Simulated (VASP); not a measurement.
Here is a VASP 6.6.1 calculation.

INCAR

```
SYSTEM = CdHgSe2
  ALGO = Normal
  EDIFF = 1E-6
  ENCUT = 520
  GGA = PS
  ISIF = 2
  ISMEAR = -1
  LASPH = .True.
  LCHARG = .False.
  LREAL = .False.
  LWAVE = .False.
  NBANDS = 26
  NELM = 80
  PREC = Accurate
  SIGMA = 0.02
```

File KPOINTS:

```
k-points
0
Gamma
  4 4 4
  0 0 0
```

File POSCAR:

```
CdHgSe2
1.0
    4.3642250000      0.0000000000      0.0000000000
    0.0000000000      4.3642250000      0.0000000000
    0.0000000000      0.0000000000      6.1592420000
Cd Hg Se
1 1 2
Direct
    0.5000000000      0.5000000000      0.5000000000
    0.0000000000      0.0000000000      0.0000000000
    0.0000000000      0.5000000000      0.2530090000
    0.5000000000      0.0000000000      0.7469910000
```

Potentials or basis: VASP PAW PBE potentials, release 64 (Cd, Hg, Se).

The run is started by

```sh
$ cat potpaw_PBE.64/Cd/POTCAR potpaw_PBE.64/Hg/POTCAR potpaw_PBE.64/Se/POTCAR > POTCAR
$ mpirun -np 1 vasp_std > vasp.out
```

(1) What does it give for the pressure?

(2) What does it give for the largest force?

(3) What does it give for the band gap on the k mesh?

Results:

(1) -1.0 GPa.

(2) 0.007 eV/Å.

(3) zero (filled and empty bands touch).

Caveat: the PAW data sets were made with another functional, which shifts forces and pressure a little; spin-orbit coupling is left out, which moves the levels of the heavy elements.

Timing: the PBEsol single point behind this (4 atoms in its input) took 38 s of wall time on one MPI rank of Intel Xeon 6975P-C. The host was shared, so the time is rough.
